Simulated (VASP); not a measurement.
## A VASP study of NbB2 (PBEsol): structure first, properties next

Aim: relax NbB2 with PBEsol, compute its properties on that cell and hold them against experiment. The steps: relaxing cell and atoms (PBEsol), single point with fields (PBEsol), bands along the symmetry lines (PBEsol), total and projected DOS (PBEsol), zone-centre phonons (PBEsol) and core-level energies (PBEsol). The start is a cell from a database of measured crystal structures.

Main program and level: VASP 6.6.1; PBEsol; plane waves and PAW (Nb_sv, B).

**What experiment says.**

“High critical field superconductivity at ambient pressure in MoB2 stabilized in the P6/mmm structure via Nb substitution” (2023, arxiv:2212.14869) quotes from earlier work for NbB2, AlB2-type hexagonal (earlier experiment): lattice constant a 3.1024 Å [literature value quoted from ref. 28]; lattice constant c 3.3196 Å [literature value quoted from ref. 28].

This is a report of a sequence of runs, with most program output left out.

## Step 1: The starting structure

Before any relaxation, the start is as follows. It takes space group P6/mmm (No. 191, hexagonal). The conventional cell has a = 3.110 Å, b = 3.110 Å, c = 3.270 Å, α = 90.00°, β = 90.00°, γ = 120.00°. Nearest to Nb lie 12 B at 2.43 Å. Nearest to B lie 3 B at 1.80 Å and 6 Nb at 2.43 Å. Farther neighbours are not listed.

Structure file:

```xyz
3
Lattice="3.1100 0.0000 0.0000 -1.5550 2.6933 0.0000 0.0000 0.0000 3.2700" Properties=species:S:1:pos:R:3 pbc="T T T"
Nb    0.0000    0.0000    0.0000
B     0.0000    1.7956    1.6350
B     1.5550    0.8978    1.6350
```

## Step 2: Relaxing cell and atoms (PBEsol)

Properties are meant for the cell that this level of theory prefers, so cell and atoms are relaxed first (ISIF = 3) until forces and stress are small; EDIFFG sets the threshold. PBEsol restores the gradient expansion of exchange and is tuned for the cells of solids.

Input file INCAR:

```
SYSTEM = NbB2
PREC = Accurate
ENCUT = 420
EDIFF = 1E-06
NELM = 100
ISMEAR = 0
SIGMA = 0.05
LREAL = .FALSE.
ALGO = Normal
GGA = PS
NBANDS = 15
LASPH = .TRUE.
LORBIT = 11
LWAVE = .FALSE.
LCHARG = .FALSE.
KPAR = 2
IBRION = 2
NSW = 60
ISIF = 3
EDIFFG = -0.01
```

Input file POSCAR:

```
NbB2
1.0
    3.1100000000      0.0000000000      0.0000000000
   -1.5550000000      2.6933390058      0.0000000000
    0.0000000000      0.0000000000      3.2700000000
Nb B
1 2
Direct
    0.0000000000      0.0000000000      0.0000000000
    0.3333333333      0.6666666667      0.5000000000
    0.6666666667      0.3333333333      0.5000000000
```

Input file KPOINTS:

```
Automatic mesh
0
Gamma
8 8 7
0 0 0
```

Potentials, in the order of the species: Nb_sv and B (PBE family, release 64).

Launch:

```
$ mpirun -np 2 vasp_std
```

The job ended after 60 s (2 MPI ranks of AMD EPYC 7R43, shared host; peak memory 0.2 GiB).

This run has no spin polarisation. Its electron count is odd, so without a moment it is a metal by construction. The k-mesh is coarse for a metal. The PAW data sets were made with PBE, which is usual practice but a small mismatch for other functionals. The run keeps the 24 symmetry operations of its start, so it cannot find a distortion of lower symmetry.

The steps of the relaxation:

```
step  energy less that of the first step (eV)  largest force (eV/Å)  pressure (GPa)  volume (Å³)
   1                                   0.0000                0.0000           -1.53        27.39
   2                                  -0.0042                0.0000            2.60        27.04
   3                                  -0.0048                0.0000            1.55        27.13
   4                                  -0.0060                0.0000           -0.60        27.34
   5                                  -0.0062                0.0000           -0.02        27.28
```

```
conventional cell, symmetrised  before  after  change
                         a (Å)   3.110  3.087  -0.7 %
                         b (Å)   3.110  3.087  -0.7 %
                         c (Å)   3.270  3.306  +1.1 %
              volume (Å³/atom)    9.13   9.09  -0.4 %
```

Final coordinates:

```cif
data_structure
_symmetry_space_group_name_H-M 'P 1'
_symmetry_Int_Tables_number 1
_cell_length_a 3.0869
_cell_length_b 3.0869
_cell_length_c 3.3056
_cell_angle_alpha 90.000
_cell_angle_beta 90.000
_cell_angle_gamma 120.000
_cell_volume 27.28
loop_
_atom_site_label
_atom_site_type_symbol
_atom_site_fract_x
_atom_site_fract_y
_atom_site_fract_z
_atom_site_occupancy
Nb1 Nb 0.00000 0.00000 0.00000 1
B2 B 0.33333 0.66667 0.50000 1
B3 B 0.66667 0.33333 0.50000 1
```

This step gave:

```yaml
electrons: 19
bands: 15
irreducible_k_points: 40
symmetry_operations: 24
free_energy_toten: -27.40 eV
energy_at_zero_smearing: -27.40 eV
fermi_energy: 12.66 eV
pressure: -0.02165 GPa
metallic: yes
scf_cycles_over_all_ionic_steps: 42
```

It ends with forces that vanish by symmetry and a pressure of -0.02 GPa. The volume lies -0.4 % from that of the database's start, which holds the thermal and zero-point expansion of its experiment.

## Step 3: Single point with fields (PBEsol)

A single point on the relaxed cell gives a clean self-consistent state, with density, ELF and potential written out.

Edit INCAR of step 2 so:

```diff
@@ -14,7 +14,5 @@
 LWAVE = .FALSE.
-LCHARG = .FALSE.
-KPAR = 2
-IBRION = 2
-NSW = 60
-ISIF = 3
-EDIFFG = -0.01
+LCHARG = .TRUE.
+ISIF = 2
+LELF = .TRUE.
+LVHAR = .TRUE.
```

Input file POSCAR:

```
NbB2
1.0
    3.0869409239      0.0000000000      0.0000000000
   -1.5434704619      2.6733692601      0.0000000000
    0.0000000000      0.0000000000      3.3056034464
Nb B
1 2
Direct
    0.0000000000      0.0000000000      0.0000000000
    0.3333333333      0.6666666667      0.5000000000
    0.6666666667      0.3333333333      0.5000000000
```

KPOINTS is that of step 2.

Launch:

```
$ mpirun -np 2 vasp_std
```

Run time: 22 s. Hardware: 2 MPI ranks; peak memory 0.18 GiB.

This step gave:

```yaml
scf_cycles: 13
bands: 16
pressure: -0.03542 GPa
```

Valence electrons inside each PAW sphere by angular momentum. Sphere charges, by row:

```
atom  s (e)  p (e)  d (e)  tot (e)
 Nb1  2.152  6.058  2.582    10.79
  B2  0.667  1.306      0    1.973
  B3  0.667  1.306      0    1.973
```

Valence density in the ab plane at fractional z = 0.500, with atoms of B within 0.2 Å of it. It is the smooth field of the valence electrons, not physical close to the nuclei.

Ten even steps from '0' (0.20 e/Å³) to '9' (0.81 e/Å³):
```
0012357997532100
0113579997531100
1235788887532111
2357865687532212
4578633687543333
6798535897655555
8998668998777777
9998889999988899
8777777899866899
6555556798535897
4333345786336875
2212235786568753
1111235788887532
0001135799975311
0001235799753210
0001246898642100
```
Columns run along a (3.1 Å), rows up along b (3.1 Å). Atoms in or near the plane, at fractional coordinates: B at (0.33, 0.67), B at (0.67, 0.33).

Electrostatic potential energy in the ab plane at fractional z = 0.500, with atoms of B within 0.2 Å of it. With pseudopotentials it is smooth inside the atoms' cores, unlike the true potential.

Ten even steps from '_' (-33 eV) to '@' (-1 eV):
```
@@@@@@@@@@%%##****##%%@@@@@@@@@@
@@@@@@@@%%==......==%%@@@@@@@@@@
@@@@@@##--________::##@@@@@@@@@@
@@@@%%--__==%%==__::%%@@@@@@@@@@
@@%%==__==@@@@==__==%%@@@@@@@@@@
%%##..__%%@@%%__::##%%%%%%##%%%%
%%**..__====__..**%%##==::::==##
%%**..______::**%%**::______..**
%%##==::::==##%%**..__====__..**
%%%%%%##%%%%%%##::__%%@@%%__..##
@@@@@@@@@@@@%%==__==@@@@==__==%%
@@@@@@@@@@@@%%::__==%%==__--%%@@
@@@@@@@@@@@@##::________--##@@@@
@@@@@@@@@@@@%%==......==%%@@@@@@
@@@@@@@@@@@@%%##****##%%@@@@@@@@
@@@@@@@@@@@@%%%%%%%%%%@@@@@@@@@@
```
Columns run along a (3.1 Å; values clipped at the 3rd and 97th percentile), rows up along b (3.1 Å). Atoms in or near the plane, at fractional coordinates: B at (0.33, 0.67), B at (0.67, 0.33).

ELF in the ab plane at fractional z = 0.500, with atoms of B within 0.2 Å of it. It is the smooth field of the valence electrons, not physical close to the nuclei.

Ten even steps from '_' (0.01) to '@' (0.84):
```
::::--++**%%@@@@@@@@%%**++--::::
::--==**##############**==--::::
==++******==----==******++==----
++**##**--..__..--**##**++++==++
##%%##==..____..==##%%##********
@@@@##--______--##@@@@%%##**##%%
@@@@##--....--##@@@@@@##****##@@
@@@@##==--==##@@@@@@##==--==##@@
@@@@##****##@@@@@@##--....--##@@
@@%%##**##%%@@@@##--______--##@@
##********##%%##==..____..==##%%
++++==++++**##**--..__..--**##**
==----==++******==----==******++
::::::--==**##############**==--
::::::--++**%%@@@@@@@@%%**++--::
::::::==++##@@@@@@@@@@##++==::::
```
Columns run along a (3.1 Å), rows up along b (3.1 Å). Atoms in or near the plane, at fractional coordinates: B at (0.33, 0.67), B at (0.67, 0.33).

In this run the pressure is -0.04 GPa, small enough to go on.

## Step 4: Bands along the symmetry lines (PBEsol)

The mesh alone shows little of the dispersion and can miss band extrema, so KPOINTS_OPT adds a path through the symmetry points after the self-consistent cycle.

Input file INCAR:

```
SYSTEM = NbB2
PREC = Accurate
ENCUT = 420
EDIFF = 1E-06
NELM = 100
ISMEAR = 0
SIGMA = 0.05
LREAL = .FALSE.
ALGO = Normal
GGA = PS
NBANDS = 22
LASPH = .TRUE.
LORBIT = 11
LWAVE = .FALSE.
LCHARG = .FALSE.
KPAR = 2
```

POSCAR is that of step 3.

KPOINTS is that of step 3.

Input file KPOINTS_OPT:

```
Line mode
16
Line-mode
Reciprocal
  0.00000000   0.00000000   0.00000000 GAMMA
  0.50000000   0.00000000   0.00000000 M

  0.50000000   0.00000000   0.00000000 M
  0.33333333   0.33333333   0.00000000 K

  0.33333333   0.33333333   0.00000000 K
  0.00000000   0.00000000   0.00000000 GAMMA

  0.00000000   0.00000000   0.00000000 GAMMA
  0.00000000   0.00000000   0.50000000 A

  0.00000000   0.00000000   0.50000000 A
  0.50000000   0.00000000   0.50000000 L

  0.50000000   0.00000000   0.50000000 L
  0.33333333   0.33333333   0.50000000 H

  0.33333333   0.33333333   0.50000000 H
  0.00000000   0.00000000   0.50000000 A

  0.50000000   0.00000000   0.50000000 L
  0.50000000   0.00000000   0.00000000 M

  0.33333333   0.33333333   0.00000000 K
  0.33333333   0.33333333   0.50000000 H
```

Launch:

```
$ mpirun -np 2 vasp_std
```

Run time: 61 s. Hardware: 2 MPI ranks; peak memory 0.24 GiB; 2 min of CPU time.

Spin-orbit coupling is off here; it would split degenerate levels.

Numbers from this step:

```
bands    : 22
pressure : -0.02179 GPa
```

The electronic bands at the labelled points (eV, zero at the Fermi level; # counts the bands kept):

```
          point      #1     #2     #3     #4     #5     #6     #7    #8
              Γ   -4.39  -4.37  -4.37  -3.19   1.26   1.26   3.16  3.16
0.47 of the way   -6.49  -4.40  -4.19  -3.91   0.80   0.90   1.76  2.66
              M   -9.83  -5.30  -4.55  -4.28   0.31   1.72   2.61  3.23
0.47 of the way   -9.69  -6.46  -4.98  -2.43  -1.78   1.46   2.59  4.36
              K   -9.17  -8.61  -3.85  -3.85   0.01   0.01   1.09  7.41
0.47 of the way   -7.14  -5.50  -4.69  -2.78  -0.51   0.04   2.58  4.54
              Γ   -4.39  -4.37  -4.37  -3.19   1.26   1.26   3.16  3.16
0.53 of the way   -6.86  -3.58  -3.58  -1.05  -0.88  -0.88   1.14  1.14
              A   -8.69  -1.99  -1.99  -1.80  -1.80  -1.21  -1.21  0.62
0.47 of the way   -7.24  -5.87  -5.03  -3.20   0.21   1.23   1.29  2.36
              L   -8.22  -6.33  -5.90  -3.43   2.16   2.99   3.59  5.11
0.47 of the way   -8.89  -6.25  -5.38  -3.75   2.20   3.55   3.98  5.12
              H  -10.24  -6.23  -4.37  -4.37   2.24   4.70   4.70  5.14
0.47 of the way   -7.09  -6.32  -5.59  -3.89   1.06   1.78   2.30  3.58
              A   -8.69  -1.99  -1.99  -1.80  -1.80  -1.21  -1.21  0.62
      jump to L   -8.22  -6.33  -5.90  -3.43   2.16   2.99   3.59  5.11
0.47 of the way   -9.56  -5.61  -4.76  -4.15   0.49   2.80   2.81  4.58
              M   -9.83  -5.30  -4.55  -4.28   0.31   1.72   2.61  3.23
      jump to K   -9.17  -8.61  -3.85  -3.85   0.01   0.01   1.09  7.41
0.53 of the way   -9.79  -7.41  -4.26  -4.26   1.68   2.34   2.34  6.19
              H  -10.24  -6.23  -4.37  -4.37   2.24   4.70   4.70  5.14
```

Of the projections kept (Nb, B), the largest for each band there; the rest of the weight can lie on other orbitals:

```
point       #1       #2       #3       #4       #5       #6       #7       #8
    Γ  Nb 0.99   B 0.54   B 0.54   B 0.86  Nb 1.00  Nb 1.00  Nb 0.58  Nb 0.58
    M   B 0.89  Nb 0.60  Nb 0.89   B 0.95  Nb 1.00   B 0.94  Nb 0.97  Nb 0.85
    K   B 0.84   B 0.69  Nb 0.64  Nb 0.64  Nb 0.79  Nb 0.79  Nb 0.84  Nb 0.56
    Γ  Nb 0.99   B 0.54   B 0.54   B 0.86  Nb 1.00  Nb 1.00  Nb 0.58  Nb 0.58
    A   B 0.53   B 1.00   B 1.00  Nb 0.82  Nb 0.82  Nb 1.00  Nb 1.00  Nb 0.89
    L   B 0.90   B 0.65  Nb 0.73   B 0.71  Nb 0.97  Nb 1.00   B 0.88  Nb 0.71
```

There is no gap at this level.

## Step 5: Total and projected DOS (PBEsol)

A density of states needs more k-points than a total energy; ISMEAR = -5 takes tetrahedra, and LORBIT projects the states on the PAW spheres. The mesh is finer than in the run before.

Edit INCAR of step 4 so:

```diff
@@ -5,3 +5,3 @@
 NELM = 100
-ISMEAR = 0
+ISMEAR = -5
 SIGMA = 0.05
@@ -16 +16,2 @@
 KPAR = 2
+NEDOS = 2001
```

POSCAR is that of step 4.

Input file KPOINTS:

```
Automatic mesh
0
Gamma
12 12 10
0 0 0
```

Launch:

```
$ mpirun -np 2 vasp_std
```

Run time: 58 s. Hardware: 2 MPI ranks; peak memory 0.27 GiB; 1.9 min of CPU time.

With tetrahedra the forces and stress of a metal are not exact derivatives of the energy.

This step gave:

| Quantity | Value |
| --- | --- |
| irreducible k-points | 114 |
| Fermi energy | 12.69 eV |
| pressure | -0.02543 GPa |
| DOS at the Fermi level | 1.019 states/eV/cell |

The density of states has structure finer than the step of the table below, so its rows give means over 0.5 eV, whole bins alone (the curve runs from -12.0 to 6.53 eV). Peaks (eV: height): total -6.27: 1.88, -4.80: 3.48, -4.02: 1.94, 2.63: 2.31; Nb d -4.80: 0.883, -4.02: 0.597, 2.63: 1.54, 5.23: 0.636; B p -6.27: 0.775, -4.80: 1.07, 2.63: 0.290, 5.40: 0.436; Nb p -6.27: 0.0467, -4.80: 0.133, -4.02: 0.0838, 6.35: 0.0374; B s -11.37: 0.436, -9.21: 0.230, 3.67: 0.0957, 5.32: 0.168.

States under -12.0 eV and over 6.5 eV are left out. The density of states by energy, zero at the Fermi level; means over each step; values in states/eV/cell:

```
energy (eV)  total    Nb d     B p     Nb p      B s     Nb s
      -11.5  0.939  0.0831  0.0783   0.0242    0.398   0.0149
      -11.0  0.747  0.0709  0.0845   0.0162    0.291   0.0132
      -10.5  0.385  0.0327  0.0544  0.00947    0.139  0.00839
      -10.0  0.195  0.0151  0.0319  0.00617   0.0670  0.00337
       -9.5  0.525  0.0470   0.101   0.0154    0.163  0.00733
       -9.0  0.692  0.0682   0.153   0.0189    0.193  0.00849
       -8.5  0.621  0.0652   0.156   0.0157    0.147   0.0102
       -8.0  0.589  0.0690   0.161   0.0121    0.105   0.0177
       -7.5  0.671  0.0836   0.201   0.0131   0.0811   0.0275
       -7.0  0.794   0.106   0.262   0.0166   0.0656   0.0318
       -6.5   1.15   0.162   0.457   0.0306   0.0392   0.0292
       -6.0   1.23   0.216   0.464   0.0258   0.0428   0.0282
       -5.5   1.33   0.278   0.452   0.0348   0.0345   0.0238
       -5.0   2.12   0.517   0.669   0.0727   0.0233   0.0198
       -4.5   2.02   0.543   0.637   0.0650   0.0123  0.00626
       -4.0   1.81   0.565   0.444   0.0721  0.00756  0.00321
       -3.5   1.10   0.440   0.226   0.0204  0.00252  0.00153
       -3.0  0.732   0.340   0.130  0.00467  0.00108  0.00105
       -2.5  0.398   0.201  0.0603  0.00163   6.1e-4   5.5e-4
       -2.0  0.144  0.0835  0.0146   5.0e-4   2.7e-4   6.8e-6
       -1.5  0.236   0.134  0.0315   5.1e-4   3.5e-4   3.1e-4
       -1.0  0.616   0.358  0.0795  0.00150  0.00109   7.2e-4
       -0.5  0.736   0.430  0.0979  0.00270  0.00311   7.4e-4
        0.0   1.02   0.591   0.140  0.00507   0.0111  0.00164
        0.5   1.35   0.766   0.187  0.00717   0.0289  0.00586
        1.0   1.38   0.811   0.192  0.00773   0.0268  0.00771
        1.5   1.40   0.878   0.172  0.00833   0.0307  0.00658
        2.0   1.57    1.03   0.185  0.00787   0.0351  0.00673
        2.5   2.11    1.40   0.267   0.0128   0.0524  0.00620
        3.0   1.71    1.09   0.212   0.0147   0.0686  0.00985
        3.5   1.21   0.676   0.162   0.0143   0.0879   0.0158
        4.0  0.869   0.454   0.133  0.00933   0.0597   0.0225
        4.5  0.867   0.402   0.171  0.00686   0.0484   0.0306
        5.0   1.05   0.427   0.221   0.0112   0.0933   0.0256
        5.5   1.68   0.555   0.413   0.0291    0.147   0.0400
        6.0   1.33   0.408   0.319   0.0315    0.114   0.0371
```

The finer mesh and the other smearing move the Fermi level by +0.04 eV from the 8×8×7 run, a small shift, which tests the Fermi level alone. Of the states within 0.3 eV of the Fermi level, the largest shares in the PAW spheres are Nb d 58 % and B p 14 %. The rest lies in smaller channels or between the spheres.

## Step 6: Zone-centre phonons (PBEsol)

Zone-centre modes test whether the atoms sit at a minimum within this cell. IBRION = 8 takes the force constants from linear response, which needs tightly converged orbitals.

Input file INCAR:

```
SYSTEM = NbB2
PREC = Accurate
ENCUT = 420
EDIFF = 1E-08
NELM = 100
ISMEAR = 1
SIGMA = 0.2
LREAL = .FALSE.
ALGO = Normal
GGA = PS
NBANDS = 15
LASPH = .TRUE.
LORBIT = 11
LWAVE = .FALSE.
LCHARG = .FALSE.
KPAR = 2
IBRION = 8
ISIF = 2
```

POSCAR is that of step 5.

Input file KPOINTS:

```
Automatic mesh
0
Gamma
14 14 12
0 0 0
```

Launch:

```
$ mpirun -np 2 vasp_std
```

Wall time 20 min (2 MPI ranks); peak memory 0.99 GiB.

Energies printed during the response cycles are not total energies of the cell.

This step gave:

```yaml
bands: 15
irreducible_k_points: 168
pressure_of_the_cell: -0.04868 GPa
largest_force_of_the_cell: 0 eV/Å
fermi_energy: 12.63 eV
```

Modes at Γ, with each element's share of the kinetic energy:

```
mode  frequency (cm⁻¹)  symmetry  Nb %  B %
   1              -0.5  acoustic    81   19
   2              -0.5  acoustic    81   19
   3               0.0  acoustic    81   19
   4             434.9       E1u    19   81
   5             434.9       E1u    19   81
   6             488.0       A2u    19   81
   7             552.1        Bg     0  100
   8             823.3       E2g     0  100
   9             823.3       E2g     0  100
```

Displacements in mode 5 (434.9 cm⁻¹), the largest set to 1:
```
Nb1 -0.16 -0.23  0.00
B2   0.67  1.00  0.00
B3   0.67  1.00  0.00
```

Displacements in mode 9 (823.3 cm⁻¹), the largest set to 1:
```
Nb1  0.00  0.00  0.00
B2  -0.67 -1.00  0.00
B3   0.67  1.00  0.00
```

The three acoustic modes lie within 0.5 cm⁻¹ of zero, and all others are real. By the characters of their eigenvectors the optical modes sort into (cm⁻¹) Raman active: E2g 823; infrared active: E1u 435, A2u 488; silent: Bg 552. B labels carry no number here, since it depends on the setting of the axes. With a centre of inversion no mode is active in both.

## Step 7: Core-level energies (PBEsol)

Core levels shift with the potential at each site, so they tell like atoms on unlike sites apart.

Input file INCAR:

```
SYSTEM = NbB2
PREC = Accurate
ENCUT = 420
EDIFF = 1E-06
NELM = 100
ISMEAR = 0
SIGMA = 0.05
LREAL = .FALSE.
ALGO = Normal
GGA = PS
NBANDS = 15
LASPH = .TRUE.
LORBIT = 11
LWAVE = .FALSE.
LCHARG = .FALSE.
KPAR = 2
ICORELEVEL = 1
```

POSCAR is that of step 6.

Input file KPOINTS:

```
Automatic mesh
0
Gamma
8 8 7
0 0 0
```

Launch:

```
$ mpirun -np 2 vasp_std
```

Elapsed: 18 s, on 2 MPI ranks; peak memory 0.21 GiB.

These are scalar-relativistic Kohn-Sham levels of the ground state, with no core hole, so they are not binding energies.

This step gave:

* irreducible k-points: 40
* Fermi energy: 12.66 eV
* pressure: -0.03728 GPa

Kohn-Sham core levels. Core levels, by row:

```
atom  shell  level below the Fermi level (eV)
 Nb1     1s                             18802
 Nb1     2s                              2628
 Nb1     2p                              2346
 Nb1     3s                             436.2
 Nb1     3p                               344
 Nb1     3d                             193.6
  B2     1s                             174.2
  B3     1s                             174.2
```

Atoms of one element give levels within 0.1 eV of each other.

## Step 8: Results

| Item | Value |
| --- | --- |
| relaxed volume | 9.093 Å³/atom |
| relaxed conventional cell a, b, c | 3.087, 3.087, 3.306 Å; angles 90.0, 90.0, 120.0° |
| space group after relaxing, within 0.02 Å | P6/mmm (No. 191) |
| band gap | none, a metal |
| DOS at the Fermi level | 1.02 states/eV/cell |
| highest zone-centre mode | 823 cm⁻¹ |
| shallowest level of the frozen cores | B2 1s, 174.2 eV deep |

**Reading.** With PBEsol, NbB2 relaxes to 9.093 Å³/atom in space group P6/mmm (held by the symmetry of the run) and comes out as a metal. Against the listed cell the volume lies -0.4 % (a -0.7 %, c +1.1 %). Bands along the symmetry lines (PBEsol): Of the bands kept, 4 cross the Fermi level on this path. Zone-centre phonons (PBEsol): The highest mode in this list at Γ, 823.3 cm⁻¹, is mostly motion of B (100 % of the kinetic energy). Spin-orbit coupling is left out; it would split some degenerate bands. The k-sampling is coarse for a metal, so the Fermi level, pressures and the shape of the cell carry errors. With an odd electron count and no spin the cell is a metal by construction. Modes at Γ alone can't show that the crystal is stable at other wave vectors. No search among competing phases was made, and a listed structure need not be the one stable at ambient conditions. All values are for a static lattice at zero temperature.

Calculation against experiment:

| quantity | measured | PBEsol |
| --- | --- | --- |
| lattice constant a (Å) | 3.1024 | 3.087 (-0.5 %) |
| lattice constant c (Å) | 3.3196 | 3.306 (-0.4 %) |

Measured values from arxiv:2212.14869 (2023).

**Verdict.** The lattice constant a is off by -0.5 %: good agreement. The lattice constant c is off by -0.4 %: good agreement. The grades are ours: good and fair within 0.7 and 1.5 % for the lattice constant a and 0.8 and 2 % for the lattice constant c. For lattice constants the calculation has a static lattice, without zero-point motion or thermal expansion.

[Lines on the potential files, build, host, timing and source positions are cut from VASP's logs without a mark.]

[Logs are printed without paths, hosts, clocks, repeated set-up lines and the standing remarks that a program may print on its own settings, such as how far it seeks lower states.]

[Hosts, paths, dates, database ids (printed as entryN), source tags and the programs' standing remarks are cut or masked in the printed files.]

[A measured line is paired with the nearest computed mode of its activity, which favours agreement.]

[In band tables of VASP the shares of atoms and orbitals are scaled to a sum of 1 inside the atoms' spheres.]
